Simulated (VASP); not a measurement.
**Sr2ZnSbN: accuracy against cost in the precision settings and PAW data sets**

Aim: find what the precision settings and PAW data sets change for Sr2ZnSbN, and what they cost. The series runs use PBE, on a cell relaxed with PBE. The precision settings tried: PREC = Low; PREC = Medium; PREC = Normal; PREC = Single; PREC = Accurate; LREAL = Auto; ADDGRID = .TRUE.; LASPH = .TRUE.. The PAW data sets tried: minimal 64: Sb Sr_sv Zn N; recommended 54: Sb Sr_sv Zn N; gw 64: Sb_d_GW Sr_sv_GW Zn_sv_GW N_GW; hard 64: Sb Sr_sv Zn N_h; soft 64: Sb Sr_sv Zn N_s. The cell is invented: it takes the structure of a Materials Project entry for Sr2ZnSb2 (space group 187 there), with some of its atoms replaced by other elements, volume scaled by an estimate. It may not be a known or stable phase.

Calculated with VASP 6.6.1; PBE; plane waves and PAW (Sb, Sr_sv, Zn, N), in the first sound run; inputs show where later runs differ.

### Step 1. Set-up

Before any relaxation, the start is as follows. It takes space group P-6m2 (No. 187, hexagonal). The conventional cell has a = 4.625 Å, b = 4.625 Å, c = 8.659 Å, α = 90.00°, β = 90.00°, γ = 120.00°. Nearest to Sb lie 3 Zn at 2.67 Å. Sr has 3 N at 3.24 Å nearest. Nearest to Zn lie 3 Sb at 2.67 Å. N has 6 Sr at 3.24 Å nearest. It derives from Sr2ZnSb2. it takes the structure of a Materials Project entry for Sr2ZnSb2 (space group 187 there), with some of its atoms replaced by other elements, volume scaled by an estimate. Farther neighbours and most contacts between anions are not listed.

Coordinates:

```cif
data_structure
_symmetry_space_group_name_H-M 'P 1'
_symmetry_Int_Tables_number 1
_cell_length_a 4.6248
_cell_length_b 4.6248
_cell_length_c 8.6593
_cell_angle_alpha 90.000
_cell_angle_beta 90.000
_cell_angle_gamma 120.000
_cell_volume 160.40
loop_
_atom_site_label
_atom_site_type_symbol
_atom_site_fract_x
_atom_site_fract_y
_atom_site_fract_z
_atom_site_occupancy
Sb1 Sb 0.00000 0.00000 0.00000 1
Sr2 Sr 0.33333 0.66667 0.71230 1
Sr3 Sr 0.33333 0.66667 0.28770 1
Zn4 Zn 0.66667 0.33333 0.00000 1
N5 N 0.66667 0.33333 0.50000 1
```

### Step 2. Relaxation of the start cell

The start need not lie at this functional's minimum. ISIF = 3 frees volume, shape and positions, and EDIFFG sets the threshold on forces and stress at which the search stops. PBE, the usual starting point, adds the gradient of the density.

The input, INCAR:

```
SYSTEM = Sr2ZnSbN
PREC = Accurate
ENCUT = 520
EDIFF = 1E-06
NELM = 100
ISMEAR = -1
SIGMA = 0.05
LREAL = .FALSE.
ALGO = Normal
GGA = PE
LORBIT = 11
LWAVE = .FALSE.
LCHARG = .FALSE.
KPAR = 2
IBRION = 2
NSW = 60
ISIF = 3
EDIFFG = -0.01
```

The input, POSCAR:

```
Sr2ZnSbN
1.0
    4.6247700000      0.0000000000      0.0000000000
   -2.3123850000      4.0051690000      0.0000000000
    0.0000000000      0.0000000000      8.6592980000
Sb Sr Zn N
1 2 1 1
Direct
    0.0000000000      0.0000000000      0.0000000000
    0.3333333300      0.6666666700      0.7122960000
    0.3333333300      0.6666666700      0.2877040000
    0.6666666700      0.3333333300      0.0000000000
    0.6666666700      0.3333333300      0.5000000000
```

The input, KPOINTS:

```
Automatic mesh
0
Gamma
5 5 3
0 0 0
```

PAW data sets: Sb, Sr_sv, Zn and N (PBE family, release 64).

Command:

```console
> mpirun -np 2 vasp_std
```

Log:

```text
[banner, memory and clock lines left out]
running    2 mpi-ranks, on    1 nodes
 distrk:  each k-point on    1 cores,    2 groups
 distr:  one band on    1 cores,    1 groups

 POSCAR found type information on POSCAR SbSrZnN
 POSCAR found :  4 types and       5 ions
 LDA part: xc-table for (Slater+PW92), standard interpolation
 POSCAR, INCAR and KPOINTS ok, starting setup
 FFT: planning ... GRIDC
 FFT: planning ... GRID_SOFT
 FFT: planning ... GRID
 WAVECAR not read
 entering main loop
       N       E                     dE             d eps       ncg     rms          rms(c)
DAV:   1     0.311361212259E+03    0.31136E+03   -0.18915E+04   500   0.155E+03
DAV:   2     0.162142471094E+02   -0.29515E+03   -0.29173E+03   554   0.363E+02
DAV:   3    -0.188725614297E+02   -0.35087E+02   -0.34450E+02   651   0.107E+02
DAV:   4    -0.218288957534E+02   -0.29563E+01   -0.29535E+01   840   0.229E+01
DAV:   5    -0.218769058192E+02   -0.48010E-01   -0.47997E-01   719   0.340E+00    0.158E+01
DAV:   6    -0.209330665064E+02    0.94384E+00   -0.98400E+01   635   0.321E+01    0.213E+01
DAV:   7    -0.174985780478E+02    0.34345E+01   -0.45674E+01   631   0.118E+01    0.745E+00
DAV:   8    -0.170475025791E+02    0.45108E+00   -0.33434E+00   620   0.590E+00    0.433E+00
DAV:   9    -0.170670576189E+02   -0.19555E-01   -0.70056E-01   647   0.298E+00    0.188E+00
DAV:  10    -0.170167972246E+02    0.50260E-01   -0.46687E-01   596   0.142E+00    0.842E-01
DAV:  11    -0.170127348649E+02    0.40624E-02   -0.42193E-02   712   0.816E-01    0.337E-01
DAV:  12    -0.170144286524E+02   -0.16938E-02   -0.85644E-03   614   0.235E-01    0.319E-01
DAV:  13    -0.170129898119E+02    0.14388E-02   -0.26866E-03   616   0.158E-01    0.604E-02
DAV:  14    -0.170129734639E+02    0.16348E-04   -0.40458E-04   680   0.635E-02    0.321E-02
DAV:  15    -0.170129759127E+02   -0.24487E-05   -0.10119E-04   648   0.349E-02    0.198E-02
DAV:  16    -0.170129724440E+02    0.34687E-05   -0.16511E-05   544   0.106E-02    0.334E-03
DAV:  17    -0.170129725992E+02   -0.15518E-06   -0.20472E-06   479   0.635E-03
   1 F= -.17012973E+02 E0= -.16991587E+02  d E =-.170130E+02
 curvature:   0.00 expect dE= 0.000E+00 dE for cont linesearch  0.000E+00
 trial: gam= 0.00000 g(F)=  0.178E+00 g(S)=  0.938E+00 ort = 0.000E+00 (trialstep = 0.100E+01)
 search vector abs. value=  0.112E+01
 bond charge predicted
       N       E                     dE             d eps       ncg     rms          rms(c)
DAV:   1    -0.294102056619E+02   -0.12397E+02   -0.21479E+02   567   0.131E+02    0.351E+01
DAV:   2    -0.212385055181E+02    0.81717E+01   -0.13995E+02   517   0.188E+02    0.137E+01
DAV:   3    -0.182395696060E+02    0.29989E+01   -0.19628E+01   713   0.415E+01    0.661E+00
DAV:   4    -0.180761169773E+02    0.16345E+00   -0.42773E+00   781   0.121E+01    0.573E+00
DAV:   5    -0.178508557110E+02    0.22526E+00   -0.18072E+00   788   0.460E+00    0.311E+00
DAV:   6    -0.178156729758E+02    0.35183E-01   -0.32789E-01   787   0.266E+00    0.166E+00
DAV:   7    -0.178349065112E+02   -0.19234E-01   -0.73323E-02   887   0.127E+00    0.712E-01
DAV:   8    -0.178404939393E+02   -0.55874E-02   -0.26255E-02   797   0.851E-01    0.323E-01
DAV:   9    -0.178396214311E+02    0.87251E-03   -0.61225E-03   847   0.311E-01    0.101E-01
DAV:  10    -0.178396226403E+02   -0.12092E-05   -0.25678E-04   624   0.129E-01    0.425E-02
DAV:  11    -0.178396136890E+02    0.89513E-05   -0.28610E-05   647   0.241E-02    0.222E-02
DAV:  12    -0.178396092253E+02    0.44637E-05   -0.10754E-05   608   0.172E-02    0.487E-03
DAV:  13    -0.178396088821E+02    0.34323E-06   -0.92306E-07   322   0.503E-03
   2 F= -.17839609E+02 E0= -.17827868E+02  d E =-.826636E+00
[... from here on, the cycles between the ionic steps are left out ...]
   3 F= -.17953342E+02 E0= -.17949445E+02  d E =-.940369E+00
   4 F= -.17963609E+02 E0= -.17958156E+02  d E =-.950636E+00
   5 F= -.18220008E+02 E0= -.18219776E+02  d E =-.256399E+00
   6 F= -.18227605E+02 E0= -.18227493E+02  d E =-.263997E+00
   7 F= -.18322364E+02 E0= -.18322300E+02  d E =-.947585E-01
   8 F= -.18337110E+02 E0= -.18337056E+02  d E =-.109505E+00
   9 F= -.18349698E+02 E0= -.18349616E+02  d E =-.125876E-01
  10 F= -.18357415E+02 E0= -.18357350E+02  d E =-.203055E-01
  11 F= -.18359891E+02 E0= -.18359838E+02  d E =-.247596E-02
 trial-energy change:   -0.002476  1 .order   -0.002412   -0.005934    0.001111
 step:   1.0414(harm=  1.0328)  dis= 0.00389  next Energy=   -18.359975 (dE=-0.256E-02)
 bond charge predicted
       N       E                     dE             d eps       ncg     rms          rms(c)
DAV:   1    -0.183611327816E+02   -0.12404E-02   -0.27446E-02   578   0.165E+00    0.257E-01
DAV:   2    -0.183602391561E+02    0.89363E-03   -0.63365E-03   653   0.934E-01    0.107E-01
DAV:   3    -0.183600486292E+02    0.19053E-03   -0.17270E-03   675   0.172E-01    0.930E-02
DAV:   4    -0.183599651846E+02    0.83445E-04   -0.41914E-04   717   0.790E-02    0.491E-02
DAV:   5    -0.183599566170E+02    0.85677E-05   -0.54416E-05   923   0.454E-02    0.384E-02
DAV:   6    -0.183599530111E+02    0.36059E-05   -0.19185E-05   831   0.237E-02    0.777E-03
DAV:   7    -0.183599517932E+02    0.12178E-05   -0.20799E-06   463   0.109E-02    0.171E-03
DAV:   8    -0.183599519880E+02   -0.19475E-06   -0.29883E-07   258   0.463E-03
  12 F= -.18359952E+02 E0= -.18359897E+02  d E =-.253651E-02
 curvature:  -0.53 expect dE=-0.731E-05 dE for cont linesearch -0.122E-05
 trial: gam=-0.01028 g(F)=  0.239E-05 g(S)=  0.113E-04 ort = 0.107E-03 (trialstep = 0.119E+01)
 search vector abs. value=  0.120E-04
 reached required accuracy - stopping structural energy minimisation
```

The job ended after 13 min (2 MPI ranks of AMD EPYC 7R43, shared host; peak memory 0.56 GiB).

The logs omit lines about the potential files and the build; timing stands in the text.

From OUTCAR (step 2):

```text
ion  position               nearest neighbor table
   1  0.000  0.000  0.000-   4 2.67   4 2.67   4 2.67   2 3.65   3 3.65   2 3.65   3 3.65   2 3.65
                             3 3.65
   2  0.333  0.667  0.712-   5 3.24   5 3.24   5 3.24   1 3.65   4 3.65   1 3.65   4 3.65   4 3.65
                             1 3.65   3 3.68   3 4.98
   3  0.333  0.667  0.288-   5 3.24   5 3.24   5 3.24   1 3.65   4 3.65   1 3.65   4 3.65   4 3.65
                             1 3.65   2 3.68   2 4.98
   4  0.667  0.333  0.000-   1 2.67   1 2.67   1 2.67   3 3.65   2 3.65   3 3.65   2 3.65   3 3.65
                             2 3.65
   5  0.667  0.333  0.500-   2 3.24   3 3.24   2 3.24   3 3.24   2 3.24   3 3.24

  LATTYP: Found a hexagonal cell.
 ALAT       =     4.6247700000
 C/A-ratio  =     1.8723737613

 Subroutine GETGRP returns: Found 12 space group operations
 (whereof 12 operations were pure point group operations)

The static configuration has the point symmetry D_3h.

 Found     10 irreducible k-points:

   k-points           NKPTS =     10   k-points in BZ     NKDIM =     10   number of bands    NBANDS=     25

   dimension x,y,z NGX =    36 NGY =   36 NGZ =   64
   dimension x,y,z NGXF=    72 NGYF=   72 NGZF=  128

   ENCUT  =  520.0 eV  38.22 Ry    6.18 a.u.   8.60  8.60 16.10*2*pi/ulx,y,z

   NELECT =      42.0000    total number of electrons

 k-points in reciprocal lattice and weights: Automatic mesh
   0.00000000  0.00000000  0.00000000       0.013
   0.20000000  0.00000000  0.00000000       0.080
   0.40000000  0.00000000  0.00000000       0.080
   0.20000000  0.20000000  0.00000000       0.080
   0.40000000  0.20000000  0.00000000       0.080
   0.00000000  0.00000000  0.33333333       0.027
   0.20000000  0.00000000  0.33333333       0.160
   0.40000000  0.00000000  0.33333333       0.160
   0.20000000  0.20000000  0.33333333       0.160
   0.40000000  0.20000000  0.33333333       0.160

 average (electrostatic) potential at core
       1 -89.2390       2 -37.9416       3 -37.9416       4 -37.2125       5 -63.5451

 E-fermi :   3.4362

 k-point     1 :       0.0000    0.0000    0.0000
  band No.  band energies     occupation
    ...
     17       2.5866      2.00000
     18       2.5866      2.00000
     19       2.6149      2.00000
     20       3.1081      1.99718
     21       3.1081      1.99718
     22       4.1143      0.00000
     23       4.6218      0.00000
     24       6.1062      0.00000
     25       6.1062      0.00000

 k-point     2 :       0.2000    0.0000    0.0000
  band No.  band energies     occupation
    ...
     17       0.2085      2.00000
     18       1.9340      2.00000
     19       2.4285      2.00000
     20       2.6812      2.00000
     21       2.9058      1.99995
     22       4.7027      0.00000
     23       5.2157      0.00000
     24       5.9783      0.00000
     25       6.7904      0.00000

 k-point     3 :       0.4000    0.0000    0.0000
  band No.  band energies     occupation
    ...
     17       0.9764      2.00000
     18       1.0403      2.00000
     19       2.1272      2.00000
     20       2.5351      2.00000
     21       2.9039      1.99995
     22       4.1413      0.00000
     23       4.6007      0.00000
     24       6.1194      0.00000
     25       6.8232      0.00000

  Total        0.0103143      0.0103143     -0.0309881      0.0000000      0.0000000      0.0000000
  in kB        0.1260706      0.1260706     -0.3787662      0.0000000      0.0000000      0.0000000
  external PRESSURE =      -0.0422083 kB  Pullay stress =       0.0000000 kB

  energy-cutoff  :      520.00
  volume of cell :      131.08
      direct lattice vectors                 reciprocal lattice vectors
     4.227741947  0.000000000 -0.000000000     0.236532885  0.136562306  0.000000000
    -2.113870974  3.661332436  0.000000000     0.000000000  0.273124612  0.000000000
     0.000000000 -0.000000000  8.468121964     0.000000000 -0.000000000  0.118089938

 POSITION                                       TOTAL-FORCE (eV/Angst)
 -----------------------------------------------------------------------------------
      4.22774      0.00000     -0.00000        -0.000000      0.000000     -0.000000
     -0.00000      2.44089      5.71324         0.000000     -0.000000      0.004979
     -0.00000      2.44089      2.75489        -0.000000     -0.000000     -0.004979
      2.11387      1.22044      0.00000         0.000000      0.000000      0.000000
      2.11387      1.22044      4.23406        -0.000000      0.000000     -0.000000
 -----------------------------------------------------------------------------------
    total drift:                                0.000013      0.000000     -0.000000

  FREE ENERGIE OF THE ION-ELECTRON SYSTEM (eV)
  ---------------------------------------------------
  free  energy   TOTEN  =       -18.3599519880 eV

  energy  without entropy=      -18.3598412865  energy(sigma->0) =      -18.35989664

 reached required accuracy - stopping structural energy minimisation

 total charge
# of ion       s       p       d       tot
------------------------------------------
    1        1.098   1.482   0.030   2.609
    2        2.018   5.754   0.216   7.988
    3        2.018   5.754   0.216   7.988
    4        0.636   0.571   9.734  10.941
    5        1.255   2.196   0.000   3.451
--------------------------------------------------
tot          7.024  15.757  10.196  32.976

[... 3 further parts left out ...]
```

CONTCAR:

```
Sr2ZnSbN
   1.00000000000000
     4.2277419470775888    0.0000000000000000   -0.0000000000000000
    -2.1138709735387944    3.6613324355945656    0.0000000000000000
     0.0000000000000000   -0.0000000000000000    8.4681219639523349
  Sb              Sr              Zn              N
     1     2     1     1
Direct
     1.0000000000000000    0.0000000000000000    0.0000000000000000
     0.3333333300000021    0.6666666699999979    0.6746755888028867
     0.3333333300000021    0.6666666699999979    0.3253244111971132
     0.6666666699999979    0.3333333300000021    0.0000000000000000
     0.6666666699999979    0.3333333300000021    0.5000000000000000
```

The gap is read on the k-mesh alone, so it is an upper bound where the band edges lie off the mesh. After so large a change of volume the plane waves of the start cell no longer fit, so the final stress carries a basis-set error. The run keeps the 12 symmetry operations of its start, so it cannot find a distortion of lower symmetry.

The steps of the relaxation:

```tsv
step	energy less that of the first step (eV)	largest force (eV/Å)	pressure (GPa)	volume (Å³)
1	0.0000	1.3594	-5.68	160.40
2	-0.8266	1.7083	-1.94	135.41
3	-0.9404	1.8041	2.93	121.99
4	-0.9506	1.7995	1.63	124.81
5	-1.2070	0.5149	1.88	122.84
6	-1.2146	0.1869	2.01	122.45
7	-1.3094	0.0639	0.04	128.36
8	-1.3241	0.0020	-1.24	133.39
9	-1.3367	0.1443	0.13	131.83
10	-1.3444	0.0899	-0.43	132.43
11	-1.3469	0.0221	0.09	130.84
12	-1.3470	0.0050	0.00	131.08
```

```tsv
conventional cell, symmetrised	before	after	change
a (Å)	4.625	4.228	-8.6 %
b (Å)	4.625	4.228	-8.6 %
c (Å)	8.659	8.468	-2.2 %
volume (Å³/atom)	32.08	26.22	-18.3 %
```

The atoms that moved most (Å, as changes of fractional coordinates times the final cell):

```tsv
atom	dx	dy	dz	length
Sr2	0.000	0.000	-0.319	0.319
Sr3	0.000	0.000	0.319	0.319
```

Final coordinates:

```xyz
5
Lattice="4.2277 0.0000 0.0000 -2.1139 3.6613 0.0000 0.0000 0.0000 8.4681" Properties=species:S:1:pos:R:3 pbc="T T T"
Sb    0.0000    0.0000    0.0000
Sr    0.0000    2.4409    5.7132
Sr    0.0000    2.4409    2.7549
Zn    2.1139    1.2204    0.0000
N     2.1139    1.2204    4.2341
```

This step gave:

| Item | Value |
| --- | --- |
| electrons | 42 |
| bands | 25 |
| irreducible k-points | 10 |
| symmetry operations | 12 |
| free energy (TOTEN) | -18.36 eV |
| energy at zero smearing | -18.36 eV |
| Fermi energy | 3.436 eV |
| pressure | -0.004221 GPa |
| metallic | no |
| valence top at k | 0, 0, 0 |
| conduction bottom at k | 0.4, 0.2, 0.3333 |
| least direct gap at k | 0, 0, 0 |
| SCF cycles over all ionic steps | 124 |
| gap on the k-mesh | 0.7210 eV |
| least direct gap on the k-mesh | 1.006 eV |

It ends with a largest force of 0.005 eV/Å and a pressure of 0.00 GPa.

(Part 1 of 4 ends here.)

[Lines on the potential files, build, host, timing and source positions are cut from VASP's logs without a mark.]

[Logs are printed without paths, hosts, clocks, repeated set-up lines and the standing remarks that a program may print on its own settings, such as how far it seeks lower states.]

[Hosts, paths, dates, database ids (printed as entryN), source tags and the programs' standing remarks are cut or masked in the printed files.]

[A measured line is paired with the nearest computed mode of its activity, which favours agreement.]

[In band tables of VASP the shares of atoms and orbitals are scaled to a sum of 1 inside the atoms' spheres.]
